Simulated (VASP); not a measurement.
# YIr2 (Fd-3m) in VASP: a series of runs, part 2 of 2

VASP 6.6.1. The steps go on from the part before.

## (3) Single point, PBEsol

This run uses another cell than the first one, of 14.61 Å³/atom.

File INCAR:

```
SYSTEM = YIr2
  ALGO = Fast
  EDIFF = 1E-6
  ENCUT = 520
  GGA = PS
  ISIF = 2
  ISMEAR = 0
  LASPH = .True.
  LCHARG = .True.
  LELF = .True.
  LREAL = .False.
  LVHAR = .True.
  LWAVE = .False.
  NBANDS = 38
  NELM = 100
  PREC = Accurate
  SIGMA = 0.1
```

File KPOINTS:

```
k-points
0
Gamma
  10 10 10
  0 0 0
```

File POSCAR:

```
YIr2
1.0
    0.0000000000      3.5260747740      3.5260747740
    3.5260747740      0.0000000000      3.5260747740
    3.5260747740      3.5260747740      0.0000000000
Y Ir
2 4
Direct
    0.5000000000      0.5000000000      0.5000000000
    0.7500000000      0.7500000000      0.7500000000
    0.1250000000      0.1250000000      0.1250000000
    0.6250000000      0.1250000000      0.1250000000
    0.1250000000      0.1250000000      0.6250000000
    0.1250000000      0.6250000000      0.1250000000
```

Potentials or basis: VASP PAW PBE potentials, release 64 (Y_sv, Ir).

On the command line:

```
$ cat potpaw_PBE.64/Y_sv/POTCAR potpaw_PBE.64/Ir/POTCAR > POTCAR
$ mpirun -np 1 vasp_std > vasp.out
```

OUTCAR:

```text
SYSTEM = YIr2
   EDIFF = 1E-6
   ENCUT = 520
   GGA = PS
   ISIF = 2
   ISMEAR = 0
   LASPH = .True.
   LREAL = .False.
   NELM = 100
   PREC = Accurate

 ion  position               nearest neighbor table
   1  0.500  0.500  0.500-   3 2.92   5 2.92   6 2.92   3 2.92   4 2.92   5 2.92   3 2.92   4 2.92
                             6 2.92   4 2.92   5 2.92   6 2.92   2 3.05   2 3.05   2 3.05   2 3.05
   2  0.750  0.750  0.750-   4 2.92   5 2.92   6 2.92   3 2.92   4 2.92   6 2.92   3 2.92   4 2.92
                             5 2.92   3 2.92   5 2.92   6 2.92   1 3.05   1 3.05   1 3.05   1 3.05
   3  0.125  0.125  0.125-   4 2.49   5 2.49   6 2.49   5 2.49   6 2.49   4 2.49   1 2.92   2 2.92
                             1 2.92   2 2.92   1 2.92   2 2.92
   4  0.625  0.125  0.125-   3 2.49   5 2.49   6 2.49   3 2.49   5 2.49   6 2.49   2 2.92   1 2.92
                             1 2.92   2 2.92   2 2.92   1 2.92
   5  0.125  0.125  0.625-   3 2.49   3 2.49   4 2.49   6 2.49   6 2.49   4 2.49   1 2.92   2 2.92
                             1 2.92   2 2.92   1 2.92   2 2.92
   6  0.125  0.625  0.125-   3 2.49   5 2.49   3 2.49   4 2.49   5 2.49   4 2.49   2 2.92   1 2.92
                             2 2.92   2 2.92   1 2.92   1 2.92

  LATTYP: Found a face centered cubic cell.
 ALAT       =     7.0521495480

  Lattice vectors:

[... 191 lines left out ...]

 val. band max:        9.4072943276   @ k =   0.2000   0.2000   0.0000
 cond. band min:       9.4391273021   @ k =   0.1000   0.1000   0.0000
 fundamental gap:      0.0318329745
 Fermi energy:         9.4308890328

 k-point     1 :       0.0000    0.0000    0.0000
  band No.  band energies     occupation
      1     -32.2723      2.00000
      2     -31.9621      2.00000
      3     -12.7940      2.00000
      4     -12.7940      2.00000
      5     -12.7940      2.00000
      6     -12.0799      2.00000
[... 973 lines left out ...]
     37      14.1266      0.00000
     38      14.8071      0.00000

 [... further k-points ...]
[... 5 lines left out ...]
  --------------------------------------------------------------------------------------
  -------------------------------------------------------------------------------------
  Total       33.2966398     33.2966398     33.2966398      0.0000000      0.0000000      0.0000000
  in kB      608.4241468    608.4241468    608.4241468      0.0000000      0.0000000      0.0000000
  external PRESSURE =     608.4241468 kB  Pullay stress =       0.0000000 kB

 VOLUME and BASIS-vectors are now :
 -----------------------------------------------------------------------------
  energy-cutoff  :      520.00
  volume of cell :       87.68
      direct lattice vectors                 reciprocal lattice vectors
     0.000000000  3.526074774  3.526074774    -0.141800737  0.141800737  0.141800737
     3.526074774  0.000000000  3.526074774     0.141800737 -0.141800737  0.141800737
     3.526074774  3.526074774  0.000000000     0.141800737  0.141800737 -0.141800737

 POSITION                                       TOTAL-FORCE (eV/Angst)
 -----------------------------------------------------------------------------------
      3.52607      3.52607      3.52607        -0.000000     -0.000000     -0.000000
      5.28911      5.28911      5.28911         0.000000      0.000000      0.000000
      0.88152      0.88152      0.88152        -0.000000     -0.000000      0.000000
      0.88152      2.64456      2.64456        -0.000000     -0.000000      0.000000
      2.64456      2.64456      0.88152        -0.000000     -0.000000      0.000000
      2.64456      0.88152      2.64456        -0.000000     -0.000000      0.000000
 -----------------------------------------------------------------------------------
    total drift:                               -0.000000     -0.000000      0.000000

  FREE ENERGIE OF THE ION-ELECTRON SYSTEM (eV)
  ---------------------------------------------------
  free  energy   TOTEN  =       -54.9097298976 eV

  energy  without entropy=      -54.8971304959  energy(sigma->0) =      -54.90343020
```

Run time: 2.4 min. Hardware: 1 thread of Intel Xeon 6975P-C (Granite Rapids), shared host; peak memory 0.35 GiB.

Results:

```yaml
Free_energy: -54.9097 eV
Pressure: 60.8 GPa
Band_gap_on_the_k_mesh: zero (bands 29 and 30 overlap by 0.82 eV)
```

Caveat: the cell stands under pressure; the PAW data sets were made with another functional, which shifts forces and pressure a little; spin-orbit coupling is left out, which moves the levels of the heavy elements.

## (4) Single point, PBEsol

This run uses another cell than the first one, of 15.74 Å³/atom.

File INCAR:

```
PREC     = Accurate       # precision mode
ENCUT    = 520            # plane-wave cutoff, eV
EDIFF    = 1E-6           # SCF threshold, eV
ISMEAR   = 0              # smearing method
SIGMA    = 0.1            # smearing width, eV
LREAL    = F              # projectors in reciprocal space
LASPH    = T              # aspherical terms in the spheres
NELM     = 100            # most SCF steps
ALGO     = Normal         # electronic algorithm
ISIF     = 2              # what is computed and relaxed
LWAVE    = F              # write WAVECAR
LCHARG   = T              # write CHGCAR
GGA      = PS             # functional
LELF     = T              # ELF
LVHAR    = T            
NBANDS   = 38             # bands
```

File KPOINTS:

```
Automatic mesh
0
Gamma
  8 8 8
```

Changes to POSCAR since step 3:

```diff
@@ -2,5 +2,5 @@
 1.0
-    0.0000000000      3.5260747740      3.5260747740
-    3.5260747740      0.0000000000      3.5260747740
-    3.5260747740      3.5260747740      0.0000000000
+    0.0000000000      3.6144692645      3.6144692645
+    3.6144692645      0.0000000000      3.6144692645
+    3.6144692645      3.6144692645      0.0000000000
 Y Ir
```

On the command line:

```
$ cat potpaw_PBE.64/Y_sv/POTCAR potpaw_PBE.64/Ir/POTCAR > POTCAR
$ mpirun -np 1 vasp_std > vasp.out
```

Run time: 57 s. Hardware: 1 thread of Intel Xeon 6975P-C (Granite Rapids), shared host; peak memory 0.3 GiB.

The run converged. Its results:

```yaml
Free_energy: -56.8057 eV
Pressure: 30.5 GPa
Band_gap_on_the_k_mesh: zero (bands 29 and 30 overlap by 0.68 eV)
```

Levels at points of the mesh, in eV from the Fermi level:
| k point | band 27 | band 28 | band 29 | band 30 | band 31 | band 32 |
| --- | --- | --- | --- | --- | --- | --- |
| (0.00, 0.00, 0.00) | -0.69 | -0.69 | 0.03 | 0.03 | 0.03 | 1.34 |
| (0.50, 0.00, 0.00) | -0.88 | -0.25 | -0.25 | 1.04 | 1.04 | 1.28 |
| (0.50, 0.50, 0.00) | -0.71 | -0.71 | -0.58 | -0.58 | 0.72 | 0.72 |

Caveat: the cell stands under pressure; the PAW data sets were made with another functional, which shifts forces and pressure a little; spin-orbit coupling is left out, which moves the levels of the heavy elements.

## (5) Overview

```tsv
cell	k mesh	gap on the mesh (eV)	pressure (GPa)
a = 5.324 Å, angles 60.0°, 6 atoms	8 × 8 × 8	none	-2.8
a = 4.987 Å, angles 60.0°, 6 atoms	10 × 10 × 10	none	60.8
a = 5.112 Å, angles 60.0°, 6 atoms	8 × 8 × 8	none	30.5
```

Alike in all rows: task single point; level PBEsol; potentials or basis VASP PAW PBE potentials, release 64 (Y_sv, Ir); no spin polarisation; cutoff (eV) 520; smearing gaussian 0.1 eV.

Caveats: the PAW data sets were made with another functional, which shifts forces and pressure a little; spin-orbit coupling is left out, which moves the levels of the heavy elements; the cell stands under pressure (at least some runs).

Total energies depend on the potentials used, so only differences within one code and one set of settings carry meaning.

The gap in the log of VASP goes by the Fermi energy; the results here count the filled bands.